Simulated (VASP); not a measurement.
# TiSb2 with LDA: from relaxation to properties

Aim: relax TiSb2 with LDA, compute its properties on that cell and hold them against experiment. The steps: relaxing cell and atoms (LDA), second relaxation, density, ELF and potential (LDA), band structure (LDA), density of states (LDA), band structure (LDA + SOC), volume scan with LDA, fit for LDA and zone-centre phonons (LDA). The start is a cell from a database of measured crystal structures.

Program: VASP 6.6.1. Level of theory: LDA; plane waves and PAW (Ti_sv, Sb), in the first sound run; inputs show where later runs differ. Results are calculated unless marked as measured.

Experimental background.

For TiSb2, tetragonal CuAl2-type (Sb self-flux grown single crystal, 298 K), “The de Hass-van Alphen quantum oscillations in a three-dimensional Dirac semimetal TiSb2” (2020, arxiv:2001.07165) gives, by single crystal X-ray diffraction: lattice constant a 6.649 Å; lattice constant c 5.7976 Å.

For TiSb2, CuAl2-type (bulk crystal), “Weyl Semimetallic Phase in High Pressure CrSb2 and Structural Compression Studies of its High Pressure Polymorphs” (2024, arxiv:2407.17136) quotes earlier work: bulk modulus (bulk modulus from resonant ultrasound spectroscopy) 91 GPa [literature value from resonant ultrasound (adiabatic modulus), quoted for comparison].

For TiSb2, tetragonal CuAl2-type (powder, earlier literature measurement, 300 K), “Structural and optical studies of FeSb2 under high pressure” (2011, arxiv:1112.0468) quotes earlier work: Raman mode (A1g) 172 cm⁻¹ [Literature value quoted from Armbruster et al.].

### 1. The structure

Before any relaxation, the start is as follows. It takes space group I4/mcm (No. 140, tetragonal). The conventional cell has a = 6.660 Å, b = 6.660 Å, c = 5.818 Å, α = 90.00°, β = 90.00°, γ = 90.00°. Nearest to Ti lie 2 Ti at 2.91 Å and 8 Sb at 2.92 Å. Nearest to Sb lie 1 Sb at 2.85 Å and 4 Ti at 2.92 Å. Farther neighbours are not listed.

### 2. Relaxing cell and atoms (LDA)

Properties are meant for the cell that this level of theory prefers, so cell and atoms are relaxed first (ISIF = 3) until forces and stress are small; EDIFFG sets the threshold. LDA, the lowest rung, knows the local density alone.

Contents of INCAR:

```
SYSTEM = TiSb2
PREC = Accurate
ENCUT = 400
EDIFF = 1E-06
NELM = 100
ISMEAR = 0
SIGMA = 0.05
LREAL = .FALSE.
ALGO = Normal
GGA = CA
NBANDS = 28
LASPH = .TRUE.
LORBIT = 11
LWAVE = .FALSE.
LCHARG = .FALSE.
KPAR = 4
IBRION = 2
NSW = 60
ISIF = 3
EDIFFG = -0.01
```

Contents of POSCAR:

```
TiSb2
1.0
   -3.3300000000      3.3300000000      2.9090000000
    3.3300000000     -3.3300000000      2.9090000000
    3.3300000000      3.3300000000     -2.9090000000
Ti Sb
2 4
Direct
    0.2500000000      0.2500000000      0.0000000000
    0.7500000000      0.7500000000      0.0000000000
    0.6515600000      0.1515600000      0.8031200000
    0.1515600000      0.3484400000      0.5000000000
    0.3484400000      0.8484400000      0.1968800000
    0.8484400000      0.6515600000      0.5000000000
```

Contents of KPOINTS:

```
Automatic mesh
0
Gamma
5 5 5
0 0 0
```

Potentials, in the order of the species: Ti_sv and Sb (LDA family, release 64).

The run is started by

```sh
$ mpirun -np 4 vasp_std
```

The program printed:

```text
[banner, memory and clock lines left out]
running    4 mpi-ranks, on    1 nodes
 distrk:  each k-point on    1 cores,    4 groups
 distr:  one band on    1 cores,    1 groups

 POSCAR found type information on POSCAR TiSb
 POSCAR found :  2 types and       6 ions
 LDA part: xc-table for (Slater(with rela. corr.)+CA(PZ))
 , standard interpolation
 POSCAR, INCAR and KPOINTS ok, starting setup
 FFT: planning ... GRIDC
 FFT: planning ... GRID_SOFT
 FFT: planning ... GRID
 WAVECAR not read
 entering main loop
       N       E                     dE             d eps       ncg     rms          rms(c)
DAV:   1     0.387916650171E+03    0.38792E+03   -0.16750E+04  1016   0.126E+03
DAV:   2     0.839617179109E+01   -0.37952E+03   -0.37057E+03  1084   0.383E+02
DAV:   3    -0.374748855552E+02   -0.45871E+02   -0.45002E+02  1688   0.118E+02
DAV:   4    -0.415494265684E+02   -0.40745E+01   -0.40567E+01  1548   0.304E+01
DAV:   5    -0.418269386310E+02   -0.27751E+00   -0.27743E+00  1480   0.629E+00    0.141E+01
DAV:   6    -0.409563984680E+02    0.87054E+00   -0.42788E+01  1424   0.374E+01    0.937E+00
DAV:   7    -0.393361879748E+02    0.16202E+01   -0.16618E+01  1404   0.234E+01    0.508E+00
DAV:   8    -0.391898712856E+02    0.14632E+00   -0.12737E+00  1284   0.751E+00    0.892E-01
DAV:   9    -0.391882092607E+02    0.16620E-02   -0.63312E-02  1536   0.189E+00    0.558E-01
DAV:  10    -0.391873255454E+02    0.88372E-03   -0.11995E-02  1584   0.893E-01    0.112E-01
DAV:  11    -0.391871822907E+02    0.14325E-03   -0.17743E-03  1428   0.294E-01    0.601E-02
DAV:  12    -0.391871744774E+02    0.78133E-05   -0.11794E-04  1488   0.624E-02    0.512E-03
DAV:  13    -0.391871745593E+02   -0.81931E-07   -0.33517E-06  1200   0.121E-02
   1 F= -.39187175E+02 E0= -.39186344E+02  d E =-.391872E+02
 curvature:   0.00 expect dE= 0.000E+00 dE for cont linesearch  0.000E+00
 trial: gam= 0.00000 g(F)=  0.688E-02 g(S)=  0.317E+00 ort = 0.000E+00 (trialstep = 0.100E+01)
 search vector abs. value=  0.324E+00
 bond charge predicted
       N       E                     dE             d eps       ncg     rms          rms(c)
DAV:   1    -0.421374834312E+02   -0.29503E+01   -0.70247E+01  1308   0.806E+01    0.142E+01
DAV:   2    -0.402659331451E+02    0.18716E+01   -0.30242E+01  1452   0.423E+01    0.556E+00
DAV:   3    -0.393692618002E+02    0.89667E+00   -0.86285E+00  1468   0.176E+01    0.363E+00
DAV:   4    -0.391592922893E+02    0.20997E+00   -0.14339E+00  1400   0.901E+00    0.131E+00
DAV:   5    -0.391871395059E+02   -0.27847E-01   -0.21383E-01  1528   0.277E+00    0.734E-01
DAV:   6    -0.392040743181E+02   -0.16935E-01   -0.22172E-02  1652   0.575E-01    0.279E-01
DAV:   7    -0.392080053617E+02   -0.39310E-02   -0.12080E-02  1708   0.436E-01    0.112E-01
DAV:   8    -0.392083812223E+02   -0.37586E-03   -0.14394E-03  1552   0.204E-01    0.233E-02
DAV:   9    -0.392084150278E+02   -0.33805E-04   -0.15793E-04  1584   0.551E-02    0.158E-02
DAV:  10    -0.392084154565E+02   -0.42869E-06   -0.18900E-05  1408   0.291E-02    0.765E-03
DAV:  11    -0.392084154164E+02    0.40092E-07   -0.83183E-07   796   0.660E-03
   2 F= -.39208415E+02 E0= -.39207537E+02  d E =-.212409E-01
[...]
3 F= -.39277743E+02 E0= -.39276901E+02  d E =-.905687E-01
[...]
4 F= -.39277732E+02 E0= -.39276889E+02  d E =-.905574E-01
[...]
5 F= -.39283606E+02 E0= -.39282685E+02  d E =-.587402E-02
[...]
6 F= -.39283983E+02 E0= -.39283030E+02  d E =-.625077E-02
[...]
7 F= -.39283988E+02 E0= -.39283037E+02  d E =-.520149E-05
 trial-energy change:   -0.000005  1 .order   -0.000007   -0.000144    0.000131
 step:   0.5092(harm=  0.5092)  dis= 0.00005  next Energy=   -39.284020 (dE=-0.377E-04)
 bond charge predicted
       N       E                     dE             d eps       ncg     rms          rms(c)
DAV:   1    -0.392843259628E+02   -0.33834E-03   -0.70283E-03  1288   0.828E-01    0.148E-01
DAV:   2    -0.392842342065E+02    0.91756E-04   -0.51151E-03  1540   0.499E-01    0.773E-02
DAV:   3    -0.392840341085E+02    0.20010E-03   -0.14176E-03  1352   0.209E-01    0.338E-02
DAV:   4    -0.392840153221E+02    0.18786E-04   -0.95388E-05  1404   0.692E-02    0.717E-03
DAV:   5    -0.392840178783E+02   -0.25562E-05   -0.21483E-05  1496   0.202E-02    0.710E-03
DAV:   6    -0.392840190910E+02   -0.12127E-05   -0.12712E-06   796   0.646E-03    0.354E-03
DAV:   7    -0.392840199548E+02   -0.86387E-06   -0.28001E-06  1112   0.636E-03
   8 F= -.39284020E+02 E0= -.39283068E+02  d E =-.371957E-04
 curvature:  -0.26 expect dE=-0.351E-06 dE for cont linesearch -0.322E-06
 trial: gam= 0.00000 g(F)=  0.307E-09 g(S)=  0.136E-05 ort =-0.137E-04 (trialstep = 0.879E+00)
 search vector abs. value=  0.136E-05
 reached required accuracy - stopping structural energy minimisation
```

It took 63 s on 4 MPI ranks of Intel Xeon Platinum 8259CL at 2.50GHz (Skylake/Cascade Lake), shared host; peak memory 0.79 GiB.

Lines that name or quote the potential files are left out of all logs, and their timing lines are given in words.

From OUTCAR (step 2):

```text
ion  position               nearest neighbor table
   1  0.250  0.250  0.000-   2 2.91   2 2.91   4 2.92   4 2.92   6 2.92   6 2.92   3 2.92   5 2.92
                             3 2.92   5 2.92
   2  0.750  0.750  0.000-   1 2.91   1 2.91   6 2.92   6 2.92   4 2.92   4 2.92   5 2.92   3 2.92
                             5 2.92   3 2.92
   3  0.652  0.152  0.803-   5 2.85   2 2.92   1 2.92   2 2.92   1 2.92   5 3.45   5 3.45   6 3.54
                             4 3.54   4 3.54   6 3.54   6 3.58   4 3.58   4 3.58   6 3.58
   4  0.152  0.348  0.500-   6 2.85   1 2.92   2 2.92   1 2.92   2 2.92   6 3.45   6 3.45   5 3.54
                             3 3.54   3 3.54   5 3.54   3 3.58   5 3.58   3 3.58   5 3.58
   5  0.348  0.848  0.197-   3 2.85   1 2.92   2 2.92   1 2.92   2 2.92   3 3.45   3 3.45   6 3.54
                             4 3.54   6 3.54   4 3.54   6 3.58   4 3.58   6 3.58   4 3.58
   6  0.848  0.652  0.500-   4 2.85   2 2.92   1 2.92   2 2.92   1 2.92   4 3.45   4 3.45   5 3.54
                             3 3.54   3 3.54   5 3.54   3 3.58   5 3.58   5 3.58   3 3.58

  LATTYP: Found a body centered tetragonal cell.
 ALAT       =     6.6600000000
 C/A-ratio  =     0.8735735736

 Subroutine GETGRP returns: Found 16 space group operations
 (whereof  8 operations were pure point group operations)

The static configuration has the point symmetry C_4h.
 The point group associated with its full space group is D_4h.

 Found     18 irreducible k-points:

   k-points           NKPTS =     18   k-points in BZ     NKDIM =     18   number of bands    NBANDS=     28

   dimension x,y,z NGX =    36 NGY =   36 NGZ =   36
   dimension x,y,z NGXF=    72 NGYF=   72 NGZF=   72

   ENCUT  =  400.0 eV  29.40 Ry    5.42 a.u.   9.03  9.03  9.03*2*pi/ulx,y,z

   NELECT =      44.0000    total number of electrons

 k-points in reciprocal lattice and weights: Automatic mesh
   0.00000000  0.00000000  0.00000000       0.008
   0.20000000 -0.00000000  0.00000000       0.064
   0.40000000 -0.00000000  0.00000000       0.064
   0.20000000  0.20000000  0.00000000       0.064
   0.40000000  0.20000000  0.00000000       0.128
  -0.40000000  0.20000000 -0.00000000       0.128
  -0.20000000  0.20000000  0.00000000       0.032
   0.40000000  0.40000000  0.00000000       0.064
  -0.40000000  0.40000000  0.00000000       0.032
[...]
-0.40000000  0.40000000  0.40000000       0.032
  -0.40000000 -0.40000000  0.40000000       0.016

 average (electrostatic) potential at core
       1 -70.5658       2 -70.5658       3 -83.3147       4 -83.3147       5 -83.3147
       6 -83.3147

 E-fermi :  10.3259

 k-point     1 :       0.0000    0.0000    0.0000
  band No.  band energies     occupation
    ...
     18       7.1255      2.00000
     19       7.1255      2.00000
     20       7.7807      2.00000
     21       8.5085      2.00000
     22       9.3024      2.00000
     23      10.6644      0.00000
     24      11.0446      0.00000
     25      11.7600      0.00000
     26      11.7600      0.00000
     27      12.0809      0.00000
    ...

 k-point     2 :       0.2000   -0.0000    0.0000
  band No.  band energies     occupation
    ...
     18       7.5550      2.00000
     19       7.8913      2.00000
     20       8.4235      2.00000
     21       8.4491      2.00000
     22       9.3610      2.00000
     23      11.0156      0.00000
     24      11.0886      0.00000
     25      11.5022      0.00000
     26      11.5421      0.00000
     27      12.1903      0.00000
    ...

 k-point     3 :       0.4000   -0.0000    0.0000
  band No.  band energies     occupation
    ...
     18       8.4923      2.00000
     19       8.7256      2.00000
     20       8.9853      2.00000
     21       9.3273      2.00000
     22       9.8161      2.00000
     23      10.6625      0.00000
     24      10.9255      0.00000
     25      11.2596      0.00000
     26      11.2935      0.00000
     27      12.1660      0.00000
    ...

  Total       -0.0085476     -0.0085476     -0.0047941      0.0000000      0.0000000      0.0000000
  in kB       -0.1114004     -0.1114004     -0.0624808      0.0000000      0.0000000      0.0000000
  external PRESSURE =      -0.0950939 kB  Pullay stress =       0.0000000 kB

  energy-cutoff  :      400.00
  volume of cell :      122.93
      direct lattice vectors                 reciprocal lattice vectors
    -3.287483860  3.287483860  2.843683855     0.000000000  0.152092001  0.175828266
     3.287483860 -3.287483860  2.843683855     0.152092001  0.000000000  0.175828266
     3.287483860  3.287483860 -2.843683855     0.152092001  0.152092001  0.000000000

 POSITION                                       TOTAL-FORCE (eV/Angst)
 -----------------------------------------------------------------------------------
      0.00000      0.00000      1.42184        -0.000000     -0.000000     -0.000000
      0.00000      0.00000      4.26553         0.000000     -0.000000     -0.000000
      1.00796      4.29544      0.00000        -0.000028     -0.000028     -0.000000
      2.27952      1.00796      0.00000         0.000028     -0.000028     -0.000000
      2.27952     -1.00796      2.84368         0.000028      0.000028      0.000000
      1.00796      2.27952      2.84368        -0.000028      0.000028     -0.000000
 -----------------------------------------------------------------------------------
    total drift:                                0.000000     -0.000000      0.000000

  FREE ENERGIE OF THE ION-ELECTRON SYSTEM (eV)
  ---------------------------------------------------
  free  energy   TOTEN  =       -39.2840199548 eV

  energy  without entropy=      -39.2821166363  energy(sigma->0) =      -39.28306830

 reached required accuracy - stopping structural energy minimisation

 total charge
# of ion       s       p       d       tot
------------------------------------------
    1        2.163   6.111   2.066  10.341
    2        2.163   6.111   2.066  10.341
    3        1.162   1.289   0.055   2.506
    4        1.162   1.289   0.055   2.506
    5        1.162   1.289   0.055   2.506
    6        1.162   1.289   0.055   2.506
--------------------------------------------------
tot          8.975  17.378   4.351  30.704

[... 3 further parts left out ...]
```

The k-mesh is coarse for a metal. The run keeps the 16 symmetry operations of its start, so it cannot find a distortion of lower symmetry.

The steps of the relaxation:

| step | energy less that of the first step (eV) | largest force (eV/Å) | pressure (GPa) | volume (Å³) |
| --- | --- | --- | --- | --- |
| 1 | 0.0000 | 0.1888 | -4.50 | 129.03 |
| 2 | -0.0212 | 0.1769 | 4.86 | 118.09 |
| 3 | -0.0906 | 0.1857 | 0.09 | 123.01 |
| 4 | -0.0906 | 0.1855 | 0.19 | 122.89 |
| 5 | -0.0964 | 0.0446 | 0.11 | 122.84 |
| 6 | -0.0968 | 0.0001 | 0.10 | 122.81 |
| 7 | -0.0968 | 0.0000 | -0.09 | 123.04 |
| 8 | -0.0968 | 0.0000 | -0.01 | 122.93 |

| conventional cell, symmetrised | before | after | change |
| --- | --- | --- | --- |
| a (Å) | 6.660 | 6.575 | -1.3 % |
| b (Å) | 6.660 | 6.575 | -1.3 % |
| c (Å) | 5.818 | 5.687 | -2.2 % |
| volume (Å³/atom) | 21.51 | 20.49 | -4.7 % |

The atoms that moved most (Å, as changes of fractional coordinates times the final cell):

| atom | dx | dy | dz | length |
| --- | --- | --- | --- | --- |
| Sb3 | 0.011 | 0.011 | 0.000 | 0.016 |
| Sb5 | -0.011 | -0.011 | 0.000 | 0.016 |
| Sb6 | 0.011 | -0.011 | 0.000 | 0.016 |
| Sb4 | -0.011 | 0.011 | 0.000 | 0.016 |

The relaxed structure:

```
Ti Sb
1.0
    -3.28748    3.28748    2.84368
     3.28748   -3.28748    2.84368
     3.28748    3.28748   -2.84368
Ti Sb
2 4
Direct
  0.25000 0.25000 0.00000
  0.75000 0.75000 0.00000
  0.65330 0.15330 0.80661
  0.15330 0.34670 0.50000
  0.34670 0.84670 0.19339
  0.84670 0.65330 0.50000
```

Numbers from this step:

- electrons: 44
- bands: 28
- irreducible k-points: 18
- symmetry operations: 16
- free energy (TOTEN): -39.28 eV
- energy at zero smearing: -39.28 eV
- Fermi energy: 10.33 eV
- pressure: -0.009509 GPa
- metallic: yes
- SCF cycles over all ionic steps: 71

It ends with forces under 0.001 eV/Å and a pressure of -0.01 GPa. The volume lies -4.7 % from that of the database's start, which holds the thermal and zero-point expansion of its experiment. LDA is known to overbind.

(Continued in part 2 of 7.)

[Lines on the potential files, build, host, timing and source positions are cut from VASP's logs without a mark.]

[Logs are printed without paths, hosts, clocks, repeated set-up lines and the standing remarks that a program may print on its own settings, such as how far it seeks lower states.]

[Hosts, paths, dates, database ids (printed as entryN), source tags and the programs' standing remarks are cut or masked in the printed files.]

[A measured line is paired with the nearest computed mode of its activity, which favours agreement.]

[In band tables of VASP the shares of atoms and orbitals are scaled to a sum of 1 inside the atoms' spheres.]
